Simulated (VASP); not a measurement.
# KMgH3 (Cmmm) in VASP: further runs, part 2 of 2

VASP 6.6.1. Earlier steps stand in the parts before.

### Step 5. Single point, r2SCAN (strain +0.0050 x Voigt [0, 0, 0, 1, 0, 0])

The input, POSCAR:

```
KMgH3
1.0
    4.0250000000      0.0000000000      0.0000000000
    0.0000000000      4.0250000000      0.0100625000
    0.0000000000      0.0100625000      4.0250000000
K Mg H
1 1 3
Direct
    0.0000000000      0.0000000000      0.0000000000
    0.5000000000      0.5000000000      0.5000000000
    0.0000000000      0.5000000000      0.5000000000
    0.5000000000      0.0000000000      0.5000000000
    0.5000000000      0.5000000000      0.0000000000
```

The input, INCAR.step1:

```
PREC = Accurate ; ENCUT = 520
ISMEAR = 0 ; SIGMA = 0.05
LREAL = F ; LASPH = T
NELM = 80 ; NBANDS = 15
GGA = PE ; ALGO = Normal
EDIFF = 1E-4 ; LWAVE = T
LCHARG = F
```

The input, INCAR.step2:

```
PREC = Accurate ; ENCUT = 520
EDIFF = 1E-6 ; ISMEAR = 0
SIGMA = 0.05 ; LREAL = F
LASPH = T ; NELM = 80
ALGO = Normal ; ISIF = 2
LWAVE = F ; LCHARG = F
METAGGA = R2SCAN ; LMIXTAU = T
NBANDS = 15 ; ISTART = 1
```

The input, KPOINTS:

```
regular mesh
0
Gamma
  6 6 6
```

Potentials or basis: VASP PAW PBE potentials, release 64 (K_sv, Mg, H).

Command:

```console
cat potpaw_PBE.64/K_sv/POTCAR potpaw_PBE.64/Mg/POTCAR potpaw_PBE.64/H/POTCAR > POTCAR
cp INCAR.step1 INCAR
mpirun -np 1 vasp_std > vasp.out
cp INCAR.step2 INCAR
mpirun -np 1 vasp_std > vasp.out
```

OUTCAR:

```text
PREC = Accurate
   ENCUT = 520
   EDIFF = 1E-6
   ISMEAR = 0
   LREAL = F
   LASPH = T
   NELM = 80
   ISIF = 2
   METAGGA = R2SCAN
   ISTART = 1

 ion  position               nearest neighbor table
   1  0.000  0.000  0.000-   2 3.48   2 3.48   2 3.48   2 3.48   2 3.49   2 3.49   2 3.49   2 3.49

   2  0.500  0.500  0.500-   3 2.01   3 2.01   5 2.01   5 2.01   4 2.01   4 2.01   1 3.48   1 3.48
                             1 3.48   1 3.48   1 3.49   1 3.49   1 3.49   1 3.49
   3  0.000  0.500  0.500-   2 2.01   2 2.01
   4  0.500  0.000  0.500-   2 2.01   2 2.01
   5  0.500  0.500  0.000-   2 2.01   2 2.01

  LATTYP: Found a base centered orthorhombic cell.
 ALAT       =     5.6779790646
 B/A-ratio  =     1.0050125313
 C/A-ratio  =     0.7088789786

  Lattice vectors:

 A1 = (   0.0000000000,  -0.0100625000,  -4.0250000000)
 A2 = (   0.0000000000,   4.0250000000,   0.0100625000)
 A3 = (   4.0250000000,   0.0000000000,   0.0000000000)

Analysis of symmetry for initial positions (statically):
=====================================================================
 Subroutine PRICEL returns:
 Original cell was already a primitive cell.

 Routine SETGRP: Setting up the symmetry group for a
 base centered orthorhombic supercell.

 Subroutine GETGRP returns: Found  8 space group operations
 (whereof  8 operations were pure point group operations)
 out of a pool of  8 trial point group operations.

The static configuration has the point symmetry D_2h.

Analysis of symmetry for dynamics (positions and initial velocities):
=====================================================================
 Subroutine PRICEL returns:
 Original cell was already a primitive cell.

 Routine SETGRP: Setting up the symmetry group for a
 base centered orthorhombic supercell.

 Subroutine GETGRP returns: Found  8 space group operations
 (whereof  8 operations were pure point group operations)
 out of a pool of  8 trial point group operations.

The dynamic configuration has the point symmetry D_2h.

 Subroutine INISYM returns: Found  8 space group operations
 (whereof  8 operations are pure point group operations),
 and found     1 'primitive' translations

----------------------------------------------------------------------------------------

                                     Primitive cell

  volume of cell :      65.2071

  direct lattice vectors                    reciprocal lattice vectors
     4.025000000  0.000000000  0.000000000     0.248447205  0.000000000  0.000000000
     0.000000000  4.025000000  0.010062500     0.000000000  0.248448758 -0.000621122
     0.000000000  0.010062500  4.025000000     0.000000000 -0.000621122  0.248448758

  length of vectors
     4.025000000  4.025012578  4.025012578     0.248447205  0.248449534  0.248449534

  position of ions in fractional coordinates (direct lattice)
     0.000000000  0.000000000  0.000000000
     0.500000000  0.500000000  0.500000000
     0.000000000  0.500000000  0.500000000
     0.500000000  0.000000000  0.500000000
     0.500000000  0.500000000  0.000000000

  ion indices of the primitive-cell ions
   primitive index   ion index
                 1           1
                 2           2
                 3           3
                 4           4
                 5           5

[... 52 lines left out ...]
 [... further k-points ...]
   k-points           NKPTS =     52   k-points in BZ     NKDIM =     52   number of bands    NBANDS=     15
   number of dos      NEDOS =    301   number of ions     NIONS =      5
   total plane-waves  NPLWV =  27000
   dimension x,y,z NGX =    30 NGY =   30 NGZ =   30
   dimension x,y,z NGXF=    60 NGYF=   60 NGZF=   60
   ions per type =               1   1   3
   NGX,Y,Z   is equivalent  to a cutoff of  12.39, 12.39, 12.39 a.u.
   NGXF,Y,Z  is equivalent  to a cutoff of  24.78, 24.78, 24.78 a.u.
 SYSTEM =  unknown system
   PREC   = accura    normal or accurate (medium, high low for compatibility)
   ISTART =      1    job   : 0-new  1-cont  2-samecut
   ICHARG =      0    charge: 1-file 2-atom 10-const
   ISPIN  =      1    spin polarized calculation?
   LNONCOLLINEAR =      F non collinear calculations
   LSORBIT =      F    spin-orbit coupling
   LASPH  =      T    aspherical Exc in radial PAW
   ENCUT  =  520.0 eV  38.22 Ry    6.18 a.u.   7.48  7.48  7.48*2*pi/ulx,y,z
   NELM   =     80;   NELMIN=  2; NELMDL=  0     # of ELM steps
   EDIFF  = 0.1E-05   stopping-criterion for ELM
   LREAL  =      F    real-space projection
   EDIFFG = 0.1E-04   stopping-criterion for IOM
   NSW    =      0    number of steps for IOM
   IBRION =     -1    ionic relax: 0-MD 1-quasi-New 2-CG
   NFREE  =      0    steps in history (QN), initial steepest desc. (CG)
   ISIF   =      2    stress and relaxation
   ISYM   =      2    0-nonsym 1-usesym 2-fastsym
   POTIM  = 0.5000    time-step for ionic-motion
   TEBEG  =    0.0;   TEEND  =   0.0 temperature during run
   PSTRESS=    0.0 pullay stress
   NELECT =      14.0000    total number of electrons
   NUPDOWN=      -1.0000    fix difference up-down
   EMIN   =  10.00;   EMAX   =-10.00  energy-range for DOS
   EFERMI =   0.00;   METHOD = LEGACY
   ISMEAR =     0;   SIGMA  =   0.05  broadening in eV -4-tet -1-fermi 0-gaus
   EFERMI_NEDOS =   21; number of points for ismear=-14 and -15
   IALGO  =     38    algorithm
   IMIX   =      4    mixing-type and parameters
     AMIX     =   0.40;   BMIX     =  1.00
     AMIX_MAG =   1.60;   BMIX_MAG =  1.00
  volume/ion in A,a.u.               =      13.04        88.01
  Fermi-wavevector in a.u.,A,eV,Ry     =   0.980285  1.852471 13.074647  0.960959
  Thomas-Fermi vector in A             =   2.111204
   LORBIT       =      0    0 simple, 1 ext, 2 COOP (PROOUT), +10 PAW based schemes
   METAGGA = R2SCAN    functional components
   LHFCALC =     F    Hartree Fock is set to
   AEXX    =    0.0000 exact exchange contribution
   IVDW    =     0    specifies the selected vdW correction
   LEPSILON=     F    determine dielectric tensor
   LRPA    =     F    only Hartree local field effects (RPA)
 non-spin polarized calculation
 Gauss-broadening in eV      SIGMA  =   0.05
  energy-cutoff  :      520.00
  volume of cell :       65.21
 maximum number of plane-waves:      1777
 NGX is ok and might be reduce to    30
   NGX = 15   NGY = 15   NGZ = 15

 number of electron      13.9999997 magnetization

 Free energy of the ion-electron system (eV)
  ---------------------------------------------------
  ext. energy  EPLUGINS =         0.00000000
  ---------------------------------------------------
  free energy    TOTEN  =       -22.32116112 eV

  energy without entropy =      -22.32116112  energy(sigma->0) =      -22.32116112

 E-fermi :  -0.2399     XC(G=0):  -8.7037

 val. band max:       -0.5569164923   @ k =   0.5000   0.0000   0.0000
 cond. band min:       2.5196471440   @ k =   0.5000   0.5000   0.5000
 fundamental gap:      3.0765636362
 Fermi energy:        -0.2399029453

 k-point     1 :       0.0000    0.0000    0.0000
  band No.  band energies     occupation
      1     -30.6745      2.00000
      2     -13.3645      2.00000
      3     -13.3636      2.00000
      4     -13.3626      2.00000
      5      -6.0142      2.00000
      6      -0.9846      2.00000
      7      -0.9843      2.00000
      8       5.9212      0.00000
      9       5.9224      0.00000
     10       5.9239      0.00000
     11       8.2940      0.00000
     12       8.2953      0.00000
     13       9.3343      0.00000
     14       9.3478      0.00000
[... 401 lines left out ...]
      2     -13.5426      2.00000
      3     -13.4822      2.00000
      4     -13.3741      2.00000
      5      -3.6424      2.00000
      6      -2.6670      2.00000
      7      -1.9493      2.00000
      8       4.6135      0.00000
      9       4.7440      0.00000
     10       6.4108      0.00000
     11       7.1085      0.00000
     12       8.4492      0.00000
     13       9.3170      0.00000
     14      10.6568      0.00000
     15      11.1432      0.00000

 [... further k-points ...]
[... 5 lines left out ...]
  --------------------------------------------------------------------------------------
  -------------------------------------------------------------------------------------
  Total       -0.4379031     -0.4376183     -0.4376183      0.0000000     -0.0829999      0.0000000
  in kB      -10.7595386    -10.7525403    -10.7525403      0.0000000     -2.0393568      0.0000000
  external PRESSURE =     -10.7548731 kB  Pullay stress =       0.0000000 kB

 VOLUME and BASIS-vectors are now :
 -----------------------------------------------------------------------------
  energy-cutoff  :      520.00
  volume of cell :       65.21
      direct lattice vectors                 reciprocal lattice vectors
     4.025000000  0.000000000  0.000000000     0.248447205  0.000000000  0.000000000
     0.000000000  4.025000000  0.010062500     0.000000000  0.248448758 -0.000621122
     0.000000000  0.010062500  4.025000000     0.000000000 -0.000621122  0.248448758

 POSITION                                       TOTAL-FORCE (eV/Angst)
 -----------------------------------------------------------------------------------
      0.00000      0.00000      0.00000         0.000000     -0.000000      0.000000
      2.01250      2.01753      2.01753         0.000000      0.000000      0.000000
      0.00000      2.01753      2.01753         0.000000     -0.000000      0.000000
      2.01250      0.00503      2.01250         0.000000     -0.000000      0.000000
      2.01250      2.01250      0.00503         0.000000     -0.000000      0.000000
 -----------------------------------------------------------------------------------
    total drift:                                0.000000      0.000000     -0.000000

  FREE ENERGIE OF THE ION-ELECTRON SYSTEM (eV)
  ---------------------------------------------------
  free  energy   TOTEN  =       -22.3211611153 eV

  energy  without entropy=      -22.3211611153  energy(sigma->0) =      -22.32116112
```

Run time: 4.2 min. Hardware: 1 thread of Intel Xeon 8259CL, shared host; peak memory 0.21 GiB.

Results:

| Quantity | Value |
| --- | --- |
| Free energy | -22.3212 eV |
| Pressure | -1.1 GPa |
| Band gap on the k mesh | 3.08 eV, indirect (least direct gap 5.12 eV) |

Levels at points of the mesh, in eV from the valence-band top:
| k point | band 4 | band 5 | band 6 | band 7 | band 8 | band 9 | band 10 | band 11 |
| --- | --- | --- | --- | --- | --- | --- | --- | --- |
| (0.00, 0.00, 0.00) | -12.81 | -5.46 | -0.43 | -0.43 | 6.48 | 6.48 | 6.48 | 8.85 |
| (0.50, 0.00, 0.00) | -12.79 | -3.80 | -2.70 | 0.00 | 6.04 | 6.07 | 6.54 | 8.33 |
| (0.00, 0.50, 0.00) | -12.79 | -3.80 | -2.70 | 0.00 | 6.06 | 6.06 | 6.54 | 8.33 |
| (0.50, 0.50, 0.00) | -12.77 | -2.82 | -1.92 | -1.92 | 4.28 | 6.91 | 7.63 | 7.63 |
| (0.00, 0.50, 0.50) | -12.77 | -2.82 | -1.94 | -1.90 | 4.28 | 6.92 | 7.62 | 7.63 |
| (0.50, 0.50, 0.50) | -12.94 | -2.08 | -2.06 | -2.05 | 3.08 | 6.31 | 6.34 | 6.36 |

Caveat: the cell differs from its parent crystal (strain +0.0050 x Voigt [0, 0, 0, 1, 0, 0]); the PAW data sets were made with another functional, which shifts forces and pressure a little. A k mesh can miss the band edges.

### Step 6. Single point, r2SCAN (strain +0.0175 x Voigt [0, 0, 0, 1, 0, 0])

Edit POSCAR of step 5 so:

```diff
@@ -3,4 +3,4 @@
     4.0250000000      0.0000000000      0.0000000000
-    0.0000000000      4.0250000000      0.0100625000
-    0.0000000000      0.0100625000      4.0250000000
+    0.0000000000      4.0250000000      0.0352187500
+    0.0000000000      0.0352187500      4.0250000000
 K Mg H
```

The input, INCAR.step1:

```
SYSTEM = KMgH3
  PREC = Accurate
  ENCUT = 520
  ISMEAR = 0
  SIGMA = 0.05
  LREAL = .False.
  LASPH = .True.
  NELM = 60
  NBANDS = 15
  GGA = PE
  ALGO = Normal
  EDIFF = 1E-4
  LWAVE = .True.
  LCHARG = .False.
```

The input, INCAR.step2:

```
SYSTEM = KMgH3
  PREC = Accurate
  ENCUT = 520
  EDIFF = 1E-6
  ISMEAR = 0
  SIGMA = 0.05
  LREAL = .False.
  LASPH = .True.
  NELM = 60
  ALGO = Normal
  ISIF = 2
  LWAVE = .False.
  LCHARG = .False.
  METAGGA = R2SCAN
  LMIXTAU = .True.
  NBANDS = 15
  ISTART = 1
```

The input, KPOINTS:

```
Automatic mesh
0
Gamma
  6 6 6
  0 0 0
```

Potentials or basis: VASP PAW PBE potentials, release 64 (K_sv, Mg, H).

Command:

```console
cat potpaw_PBE.64/K_sv/POTCAR potpaw_PBE.64/Mg/POTCAR potpaw_PBE.64/H/POTCAR > POTCAR
cp INCAR.step1 INCAR
mpirun -np 1 vasp_std > vasp.out
cp INCAR.step2 INCAR
mpirun -np 1 vasp_std > vasp.out
```

Wall time 4.1 min (1 thread of Intel Xeon 8259CL, shared host); peak memory 0.21 GiB.

The run converged. Its results:

```yaml
Free_energy: -22.3189 eV
Pressure: -1.1 GPa
Band_gap_on_the_k_mesh: 3.07 eV, indirect (least direct gap 5.08 eV)
```

Stress tensor (GPa, compression positive):
```
-1.07  0.00  0.00
 0.00 -1.07 -0.71
 0.00 -0.71 -1.07
```

Levels at points of the mesh, in eV from the valence-band top:
| k point | band 5 | band 6 | band 7 | band 8 | band 9 | band 10 |
| --- | --- | --- | --- | --- | --- | --- |
| (0.00, 0.00, 0.00) | -5.46 | -0.43 | -0.43 | 6.47 | 6.48 | 6.48 |
| (0.50, 0.00, 0.00) | -3.80 | -2.70 | 0.00 | 6.01 | 6.10 | 6.54 |
| (0.00, 0.50, 0.00) | -3.80 | -2.70 | 0.00 | 6.04 | 6.05 | 6.55 |
| (0.50, 0.50, 0.00) | -2.82 | -1.92 | -1.92 | 4.27 | 6.89 | 7.63 |
| (0.00, 0.50, 0.50) | -2.82 | -1.98 | -1.86 | 4.27 | 6.91 | 7.61 |
| (0.50, 0.50, 0.50) | -2.12 | -2.07 | -2.01 | 3.07 | 6.25 | 6.34 |

Caveat: the cell differs from its parent crystal (strain +0.0175 x Voigt [0, 0, 0, 1, 0, 0]); the PAW data sets were made with another functional, which shifts forces and pressure a little. A k mesh can miss the band edges.

### Step 7. The runs side by side

```csv
cell,gap on the mesh (eV),pressure (GPa)
"a = 4.025 Å, angles 91.1, 90.0, 90.0°, 5 atoms",3.07,-1.1
"a = 4.025 Å, angles 89.1, 90.0, 90.0°, 5 atoms",3.07,-1.1
"a = 4.025 Å, angles 90.6, 90.0, 90.0°, 5 atoms",3.08,-1.1
"a = 4.025 Å, angles 89.7, 90.0, 90.0°, 5 atoms",3.08,-1.1
"a = 4.025 Å, angles 89.0, 90.0, 90.0°, 5 atoms",3.07,-1.1
```

Alike in all rows: task single point; level r2SCAN; potentials or basis VASP PAW PBE potentials, release 64 (K_sv, Mg, H); no spin polarisation; k mesh 6 × 6 × 6; cutoff (eV) 520; smearing gaussian 0.05 eV.

Caveats: the PAW data sets were made with another functional, which shifts forces and pressure a little.

Total energies depend on the potentials used, so only differences within one code and one set of settings carry meaning.
